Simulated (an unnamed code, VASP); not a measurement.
# Cr2SbP in two plane-wave programs, part 2 of 3

Aim: how closely do two programs agree when they are given the same cell, functional and k mesh? The cell is invented: As first built, before any earlier steps moved the atoms: it takes the Cr2SbAs structure with some of its atoms replaced by other elements, volume scaled by an estimate. It may not be a known or stable phase. The cell comes out of the VASP series on this material, whose earlier steps may have relaxed, scaled or displaced it; both programs get it as it stands.

VASP 6.6.1 and the unnamed code.

So far: The starting structure; the unnamed code: band structure, r2SCAN with D3(BJ), DFT+U.

### Step 3. VASP: band structure, r2SCAN with D3(BJ), DFT+U

Level of this step: r2SCAN with D3(BJ), DFT+U (Cr d 6.2 eV), spin-polarised from a ferromagnetic start; plane waves and PAW (Sb, Cr_pv, P); invented cell (VASP).

The same cell, functional, mesh and smearing now go to VASP, with its own data sets and cutoff.

Lines of VASP's logs that name or quote its potential files are left out.

The input, INCAR:

```
SYSTEM = Cr2SbP
PREC = Accurate
ENCUT = 400
EDIFF = 1E-06
NELM = 100
ISMEAR = -1
SIGMA = 0.05
LREAL = .FALSE.
ALGO = Normal
METAGGA = R2SCAN
IVDW = 12
VDW_S6 = 1
VDW_S8 = 0.78981345
VDW_A1 = 0.49484001
VDW_A2 = 5.73083694
LASPH = .TRUE.
NBANDS = 38
ISPIN = 2
MAGMOM = -0.176 3.981 3.981 -0.478
LDAU = .TRUE.
LDAUTYPE = 2
LDAUL = -1 2 -1
LDAUU = 0 6.2 0
LDAUJ = 0 0 0
LDAUPRINT = 1
LMAXMIX = 4
LORBIT = 11
LWAVE = .FALSE.
LCHARG = .FALSE.
KPAR = 2
```

The input, POSCAR:

```
Cr2SbP
1.0
    3.5773215348     -0.0000000376      0.0000000000
   -1.7886603286      3.0980508534      0.0000000000
    0.0000000000      0.0000000000      7.1173283687
Sb Cr P
1 2 1
Direct
    0.0000000000      0.0000000000      0.0000000000
    0.6666666700      0.3333333300      0.7078437096
    0.6666666700      0.3333333300      0.2921562904
    0.3333333300      0.6666666700      0.5000000000
```

The input, KPOINTS:

```
Automatic mesh
0
Gamma
7 7 3
0 0 0
```

The input, KPOINTS_OPT:

```
Line mode
16
Line-mode
Reciprocal
  0.00000000   0.00000000   0.00000000 GAMMA
  0.50000000   0.00000000   0.00000000 M

  0.50000000   0.00000000   0.00000000 M
  0.33333333   0.33333333   0.00000000 K

  0.33333333   0.33333333   0.00000000 K
  0.00000000   0.00000000   0.00000000 GAMMA

  0.00000000   0.00000000   0.00000000 GAMMA
  0.00000000   0.00000000   0.50000000 A

  0.00000000   0.00000000   0.50000000 A
  0.50000000   0.00000000   0.50000000 L

  0.50000000   0.00000000   0.50000000 L
  0.33333333   0.33333333   0.50000000 H

  0.33333333   0.33333333   0.50000000 H
  0.00000000   0.00000000   0.50000000 A

  0.50000000   0.00000000   0.50000000 L
  0.50000000   0.00000000   0.00000000 M

  0.33333333   0.33333333   0.00000000 K
  0.33333333   0.33333333   0.50000000 H
```

Potentials, in the order of the species: Sb, Cr_pv and P (PBE family, release 64).

Command:

```bash
mpirun -np 2 vasp_std
```

Numbers of over 12 decimals in the logs are rounded to 6 here.

What it wrote:

```text
[banner, memory and clock lines left out]
running    2 mpi-ranks, on    1 nodes
 distrk:  each k-point on    1 cores,    2 groups
 distr:  one band on    1 cores,    1 groups

 POSCAR found type information on POSCAR SbCrP
 POSCAR found :  3 types and       4 ions
|                                                                             |
|               ----> ADVICE to this user running VASP <----                  |
|                                                                             |
|     You enforced a specific xc type in the INCAR file but a different       |
|     [... a line on the potential file left out ...]
|     I HOPE YOU KNOW WHAT YOU ARE DOING!                                     |
|                                                                             |

 LDA part: xc-table for (None), standard interpolation
 POSCAR, INCAR and KPOINTS ok, starting setup
 FFT: planning ... GRIDC
 FFT: planning ... GRID_SOFT
 FFT: planning ... GRID
 WAVECAR not read
 entering main loop
       N       E                     dE             d eps       ncg     rms          rms(c)
DAV:   1     0.268515418445E+03    0.26852E+03   -0.14920E+04  2536   0.732E+02
DAV:   2    -0.467750338092E+02   -0.31529E+03   -0.29929E+03  2530   0.262E+02
DAV:   3    -0.621548994427E+02   -0.15380E+02   -0.15111E+02  2948   0.661E+01
DAV:   4    -0.623751944584E+02   -0.22030E+00   -0.21793E+00  2954   0.800E+00
DAV:   5    -0.623794909319E+02   -0.42965E-02   -0.42919E-02  2772   0.116E+00    0.145E+01
DAV:   6    -0.594258354065E+02    0.29537E+01   -0.17916E+01  2644   0.334E+01    0.195E+01
DAV:   7    -0.595416523579E+02   -0.11582E+00   -0.24190E+00  2812   0.120E+01    0.770E+00
DAV:   8    -0.593373124691E+02    0.20434E+00   -0.80417E-01  3126   0.686E+00    0.358E+00
DAV:   9    -0.593998261894E+02   -0.62514E-01   -0.53103E-01  3068   0.440E+00    0.194E+00
DAV:  10    -0.593973832432E+02    0.24429E-02   -0.86817E-02  2680   0.224E+00    0.916E-01
DAV:  11    -0.593976885320E+02   -0.30529E-03   -0.17067E-02  3002   0.879E-01    0.425E-01
DAV:  12    -0.593998447182E+02   -0.21562E-02   -0.68877E-03  3096   0.378E-01    0.196E-01
DAV:  13    -0.594009485563E+02   -0.11038E-02   -0.18456E-03  2676   0.194E-01    0.127E-01
DAV:  14    -0.594011268283E+02   -0.17827E-03   -0.29440E-04  3096   0.105E-01    0.735E-02
DAV:  15    -0.594012171146E+02   -0.90286E-04   -0.18439E-04  2992   0.106E-01    0.341E-02
DAV:  16    -0.594012474951E+02   -0.30381E-04   -0.96630E-05  2806   0.467E-02    0.193E-02
DAV:  17    -0.594012714329E+02   -0.23938E-04   -0.24711E-05  2872   0.182E-02    0.723E-03
DAV:  18    -0.594012704964E+02    0.93652E-06   -0.17888E-06  2372   0.832E-03
   1 F= -.60391195E+02 E0= -.60385862E+02  d E =-.106653E-01  mag=     7.3061
 Start KPOINTS_OPT (optional k-point list driver)
k-point batch [1-16\144]
       N       E                     dE             ncg
DAV:   1    -0.348977542247E+03   -0.84481E+04     2600
DAV:   2    -0.527832542213E+04   -0.49293E+04     2512
DAV:   3    -0.552052950374E+04   -0.24220E+03     3110
DAV:   4    -0.552451260154E+04   -0.39831E+01     3018
DAV:   5    -0.552460710654E+04   -0.94505E-01     2720
DAV:   6    -0.552460952877E+04   -0.24222E-02     2938
DAV:   7    -0.552460963814E+04   -0.10938E-03     2878
DAV:   8    -0.552460964421E+04   -0.60647E-05     2774
DAV:   9    -0.552460964454E+04   -0.32912E-06     2194
[...]
k-point batch [129-144\144]
       N       E                     dE             ncg
DAV:   1    -0.494523896065E+03   -0.18287E+05     2632
DAV:   2    -0.535385729997E+04   -0.48593E+04     2564
DAV:   3    -0.559193199074E+04   -0.23807E+03     3106
DAV:   4    -0.559557130586E+04   -0.36393E+01     2948
DAV:   5    -0.559565125475E+04   -0.79949E-01     2632
DAV:   6    -0.559565336034E+04   -0.21056E-02     2816
DAV:   7    -0.559565345437E+04   -0.94026E-04     2572
DAV:   8    -0.559565345945E+04   -0.50813E-05     2506
DAV:   9    -0.559565345973E+04   -0.27993E-06     1924
```

From OUTCAR (step 3):

```text
ion  position               nearest neighbor table
   1  0.000  0.000  0.000-   2 2.93   3 2.93   2 2.93   3 2.93   2 2.93   3 2.93
   2  0.667  0.333  0.708-   4 2.54   4 2.54   4 2.54   1 2.93   1 2.93   1 2.93   3 2.96
   3  0.667  0.333  0.292-   4 2.54   4 2.54   4 2.54   1 2.93   1 2.93   1 2.93   2 2.96
   4  0.333  0.667  0.500-   2 2.54   3 2.54   2 2.54   3 2.54   2 2.54   3 2.54

  LATTYP: Found a hexagonal cell.
 ALAT       =     3.5773215348
 C/A-ratio  =     1.9895690951

 Subroutine GETGRP returns: Found 12 space group operations
 (whereof 12 operations were pure point group operations)

The static configuration has the point symmetry D_3h.

 Found     16 irreducible k-points:

   k-points           NKPTS =     16   k-points in BZ     NKDIM =     16   number of bands    NBANDS=     38

   dimension x,y,z NGX =    24 NGY =   24 NGZ =   48
   dimension x,y,z NGXF=    48 NGYF=   48 NGZF=   96

   ENCUT  =  400.0 eV  29.40 Ry    5.42 a.u.   5.83  5.83 11.61*2*pi/ulx,y,z

   NELECT =      34.0000    total number of electrons

 k-points in reciprocal lattice and weights: Automatic mesh
   0.00000000  0.00000000  0.00000000       0.007
   0.14285714  0.00000000  0.00000000       0.041
   0.28571429  0.00000000  0.00000000       0.041
   0.42857143  0.00000000  0.00000000       0.041
   0.14285714  0.14285714  0.00000000       0.041
   0.28571429  0.14285714  0.00000000       0.082
   0.42857143  0.14285714  0.00000000       0.041
   0.28571429  0.28571429  0.00000000       0.041
   0.00000000  0.00000000  0.33333333       0.014
[...]
0.42857143  0.14285714  0.33333333       0.082
   0.28571429  0.28571429  0.33333333       0.082

atom =   2  type =  2  l = 2

 onsite density matrix

spin component  1

  0.8504 -0.0000 -0.0000  0.0929  0.0000
 -0.0000  0.7376 -0.0000  0.0000  0.0929
 -0.0000 -0.0000  0.9132 -0.0000 -0.0000
  0.0929  0.0000 -0.0000  0.7376  0.0000
  0.0000  0.0929 -0.0000  0.0000  0.8504

spin component  2

  0.0257  0.0000 -0.0000 -0.0220  0.0000
  0.0000  0.0457  0.0000  0.0000 -0.0220
 -0.0000  0.0000  0.0151  0.0000 -0.0000
 -0.0220  0.0000  0.0000  0.0457 -0.0000
  0.0000 -0.0220 -0.0000 -0.0000  0.0257

 occupancies and eigenvectors

  o =  0.0115  v =  0.0000  0.0000  0.0000  0.0000  0.0000 -0.2843  0.5101  0.0000 -0.1834  0.7908      0.0000  0.0000  0.0000  0.0000  0.0000  0.0000  0.0000  0.0000  0.0000  0.0000
  o =  0.0115  v =  0.0000  0.0000  0.0000  0.0000  0.0000 -0.7908 -0.1834 -0.0000 -0.5101 -0.2843      0.0000  0.0000  0.0000  0.0000  0.0000  0.0000  0.0000  0.0000  0.0000  0.0000
  o =  0.0151  v =  0.0000  0.0000  0.0000  0.0000  0.0000  0.0000  0.0000 -1.0000  0.0000  0.0000      0.0000  0.0000  0.0000  0.0000  0.0000  0.0000  0.0000  0.0000  0.0000  0.0000
  o =  0.0599  v =  0.0000  0.0000  0.0000  0.0000  0.0000  0.1834  0.7908  0.0000 -0.2843 -0.5101      0.0000  0.0000  0.0000  0.0000  0.0000  0.0000  0.0000  0.0000  0.0000  0.0000
  o =  0.0599  v =  0.0000  0.0000  0.0000  0.0000  0.0000 -0.5101  0.2843  0.0000  0.7908 -0.1834      0.0000  0.0000  0.0000  0.0000  0.0000  0.0000  0.0000  0.0000  0.0000  0.0000
  o =  0.6853  v = -0.1659 -0.8201  0.0000  0.2948  0.4616  0.0000  0.0000  0.0000  0.0000  0.0000      0.0000  0.0000  0.0000  0.0000  0.0000  0.0000  0.0000  0.0000  0.0000  0.0000
  o =  0.6853  v = -0.4616  0.2948 -0.0000  0.8201 -0.1659  0.0000  0.0000  0.0000  0.0000  0.0000      0.0000  0.0000  0.0000  0.0000  0.0000  0.0000  0.0000  0.0000  0.0000  0.0000
  o =  0.9027  v =  0.2948 -0.4616 -0.0000  0.1659 -0.8201  0.0000  0.0000  0.0000  0.0000  0.0000      0.0000  0.0000  0.0000  0.0000  0.0000  0.0000  0.0000  0.0000  0.0000  0.0000
  o =  0.9027  v =  0.8201  0.1659  0.0000  0.4616  0.2948  0.0000  0.0000  0.0000  0.0000  0.0000      0.0000  0.0000  0.0000  0.0000  0.0000  0.0000  0.0000  0.0000  0.0000  0.0000
  o =  0.9132  v =  0.0000  0.0000 -1.0000  0.0000  0.0000  0.0000  0.0000  0.0000  0.0000  0.0000      0.0000  0.0000  0.0000  0.0000  0.0000  0.0000  0.0000  0.0000  0.0000  0.0000

atom =   3  type =  2  l = 2

 onsite density matrix

spin component  1

  0.8504  0.0000 -0.0000 -0.0929  0.0000
  0.0000  0.7376  0.0000  0.0000 -0.0929
 -0.0000  0.0000  0.9132  0.0000 -0.0000
 -0.0929  0.0000  0.0000  0.7376 -0.0000
  0.0000 -0.0929 -0.0000 -0.0000  0.8504

spin component  2

  0.0257 -0.0000 -0.0000  0.0220  0.0000
 -0.0000  0.0457 -0.0000  0.0000  0.0220
 -0.0000 -0.0000  0.0151 -0.0000 -0.0000
  0.0220  0.0000 -0.0000  0.0457  0.0000
  0.0000  0.0220 -0.0000  0.0000  0.0257

 occupancies and eigenvectors

  o =  0.0115  v =  0.0000  0.0000  0.0000  0.0000  0.0000 -0.2843 -0.5101  0.0000  0.1834  0.7908      0.0000  0.0000  0.0000  0.0000  0.0000  0.0000  0.0000  0.0000  0.0000  0.0000
  o =  0.0115  v =  0.0000  0.0000  0.0000  0.0000  0.0000 -0.7908  0.1834 -0.0000  0.5101 -0.2843      0.0000  0.0000  0.0000  0.0000  0.0000  0.0000  0.0000  0.0000  0.0000  0.0000
  o =  0.0151  v =  0.0000  0.0000  0.0000  0.0000  0.0000  0.0000 -0.0000 -1.0000 -0.0000  0.0000      0.0000  0.0000  0.0000  0.0000  0.0000  0.0000  0.0000  0.0000  0.0000  0.0000
  o =  0.0599  v =  0.0000  0.0000  0.0000  0.0000  0.0000  0.1834 -0.7908  0.0000  0.2843 -0.5101      0.0000  0.0000  0.0000  0.0000  0.0000  0.0000  0.0000  0.0000  0.0000  0.0000
  o =  0.0599  v =  0.0000  0.0000  0.0000  0.0000  0.0000 -0.5101 -0.2843  0.0000 -0.7908 -0.1834      0.0000  0.0000  0.0000  0.0000  0.0000  0.0000  0.0000  0.0000  0.0000  0.0000
  o =  0.6853  v = -0.1659  0.8201  0.0000 -0.2948  0.4616  0.0000  0.0000  0.0000  0.0000  0.0000      0.0000  0.0000  0.0000  0.0000  0.0000  0.0000  0.0000  0.0000  0.0000  0.0000
  o =  0.6853  v = -0.4616 -0.2948 -0.0000 -0.8201 -0.1659  0.0000  0.0000  0.0000  0.0000  0.0000      0.0000  0.0000  0.0000  0.0000  0.0000  0.0000  0.0000  0.0000  0.0000  0.0000
  o =  0.9027  v =  0.2948  0.4616 -0.0000 -0.1659 -0.8201  0.0000  0.0000  0.0000  0.0000  0.0000      0.0000  0.0000  0.0000  0.0000  0.0000  0.0000  0.0000  0.0000  0.0000  0.0000
  o =  0.9027  v =  0.8201 -0.1659  0.0000 -0.4616  0.2948  0.0000  0.0000  0.0000  0.0000  0.0000      0.0000  0.0000  0.0000  0.0000  0.0000  0.0000  0.0000  0.0000  0.0000  0.0000
  o =  0.9132  v =  0.0000 -0.0000 -1.0000 -0.0000  0.0000  0.0000  0.0000  0.0000  0.0000  0.0000      0.0000  0.0000  0.0000  0.0000  0.0000  0.0000  0.0000  0.0000  0.0000  0.0000

 average (electrostatic) potential at core
       1 -90.4747       2 -72.6582       3 -72.6582       4 -83.6078

 E-fermi :   7.2209

 spin component 1
 k-point     1 :       0.0000    0.0000    0.0000
  band No.  band energies     occupation
    ...
     15       3.9475      1.00000
     16       4.2503      1.00000
     17       4.2503      1.00000
     18       5.4697      1.00000
     19       5.4698      1.00000
     20       7.3035      0.16077
     21       9.6131      0.00000
     22       9.6131      0.00000
     23      10.1382      0.00000
     24      10.1587      0.00000
    ...

 k-point     2 :       0.1429    0.0000    0.0000
  band No.  band energies     occupation
    ...
     15       3.9654      1.00000
     16       4.1572      1.00000
     17       4.1633      1.00000
     18       5.1376      1.00000
     19       5.4710      1.00000
     20       7.9032      0.00000
     21       8.0149      0.00000
     22       9.1156      0.00000
     23       9.6630      0.00000
     24      10.1533      0.00000
    ...

 k-point     3 :       0.2857    0.0000    0.0000
  band No.  band energies     occupation
    ...
     16       4.0045      1.00000
     17       4.1367      1.00000
     18       4.7638      1.00000
     19       5.4933      1.00000
     20       5.7631      1.00000
     21       7.9418      0.00000
     22       8.0648      0.00000
     23       8.8016      0.00000
     24      10.1516      0.00000
     25      10.1537      0.00000
    ...

 k-point     4 :       0.4286    0.0000    0.0000
  band No.  band energies     occupation
    ...
     17       4.4039      1.00000
     18       4.6806      1.00000
     19       4.9375      1.00000
     20       5.5395      1.00000
     21       7.0427      0.97243
     22       7.2560      0.33119
     23       8.1525      0.00000
     24      10.1534      0.00000
     25      10.1597      0.00000
     26      10.4693      0.00000
    ...

 k-point     5 :       0.1429    0.1429    0.0000
  band No.  band energies     occupation
    ...
     16       3.9962      1.00000
     17       4.1687      1.00000
     18       4.8397      1.00000
     19       5.4911      1.00000
     20       6.5465      1.00000
     21       7.4253      0.01650
     22       8.6519      0.00000
     23       9.4211      0.00000
     24       9.4706      0.00000
     25      10.1532      0.00000
    ...

 k-point     6 :       0.2857    0.1429    0.0000
  band No.  band energies     occupation
    ...
     17       4.3385      1.00000
     18       4.6580      1.00000
     19       5.1110      1.00000
     20       5.6624      1.00000
     21       6.3477      1.00000
     22       7.8418      0.00000
     23       8.8633      0.00000
     24       9.0822      0.00000
     25      10.1423      0.00000
     26      10.1565      0.00000
    ...

 Edisp (eV)   -0.98992

  Total      -0.01290    -0.01290     0.03220    -0.00000     0.00000    -0.00000
  in kB      -0.26204    -0.26204     0.65402    -0.00000     0.00000    -0.00000
  external pressure =        0.04 kB  Pullay stress =        0.00 kB

  energy-cutoff  :      400.00
  volume of cell :       78.88
      direct lattice vectors                 reciprocal lattice vectors
     3.577321535 -0.000000038  0.000000000     0.279538754  0.161391760  0.000000000
    -1.788660329  3.098050853  0.000000000     0.000000003  0.322783600  0.000000000
     0.000000000  0.000000000  7.117328369     0.000000000  0.000000000  0.140502159

 POSITION                                       TOTAL-FORCE (eV/Angst)
 -----------------------------------------------------------------------------------
      0.00000      0.00000      0.00000         0.000000      0.000000      0.000000
      1.78866      1.03268      5.03796        -0.000000     -0.000000      0.000560
      1.78866      1.03268      2.07937        -0.000000     -0.000000     -0.000560
      0.00000      2.06537      3.55866         0.000000     -0.000000      0.000000
 -----------------------------------------------------------------------------------
    total drift:                               -0.000033      0.000022      0.000000

  FREE ENERGIE OF THE ION-ELECTRON SYSTEM (eV)
  ---------------------------------------------------
  free  energy   TOTEN  =       -60.3911948158 eV

  energy  without entropy=      -60.3805295373  energy(sigma->0) =      -60.38586218

 total charge
# of ion       s       p       d       tot
------------------------------------------
    1        1.158   1.263   0.028   2.450
    2        0.285   6.174   4.224  10.683
    3        0.285   6.174   4.224  10.683
    4        1.023   1.535   0.000   2.558
--------------------------------------------------
tot          2.750  15.146   8.477  26.373

 magnetization (x)
# of ion       s       p       d       tot
------------------------------------------
    1       -0.008  -0.172   0.005  -0.176
    2        0.044   0.021   3.916   3.981
    3        0.044   0.021   3.916   3.981
    4       -0.049  -0.429   0.000  -0.478
--------------------------------------------------
tot          0.031  -0.559   7.838   7.309

[... 6 further parts left out ...]
```

A U on the itinerant d states of such a compound is hard to justify; it moves the bands at the Fermi level and favours large moments.

### Step 4. Differences

Known differences besides the PAW data sets themselves: U acts on the PAW sphere in VASP and on atomic orbitals in the unnamed code, so only states and trends compare; VASP keeps PBE cores, the unnamed code makes them for the functional; the data sets hold 48 valence electrons in the unnamed code (default PAW (the set named soft_2) files) and 34 in VASP; the cutoff is 500 eV in the unnamed code and 400 eV in VASP; site moments are counted in spheres of each program's own size. Total energies have different zeros and are not compared.

Compared:

| quantity | unnamed code | VASP | difference |
| --- | --- | --- | --- |
| pressure (GPa) | 2.90 | 0.00 | +2.90 |
| total moment (μB) | 7.31 | 7.31 | 0.00 |
| moment on Cr2 (μB) | 3.82 | 3.98 | -0.16 |
| moment on Cr3 (μB) | 3.82 | 3.98 | -0.16 |
| moment on P4 (μB) | -0.69 | -0.48 | -0.21 |
| moment on Sb1 (μB) | -0.27 | -0.18 | -0.10 |

At this near-relaxed geometry the largest component of a force difference is 103 meV/Å. The unnamed code's pressure holds a Pulay correction of 0.06 GPa; VASP's holds none.

[end of part 2 of 3]

[Lines on the potential files, build, host, timing and source positions are cut from VASP's logs without a mark.]

[Logs are printed without paths, hosts, clocks, repeated set-up lines and the standing remarks that a program may print on its own settings, such as how far it seeks lower states.]

[Hosts, paths, dates, database ids (printed as entryN), source tags and the programs' standing remarks are cut or masked in the printed files.]
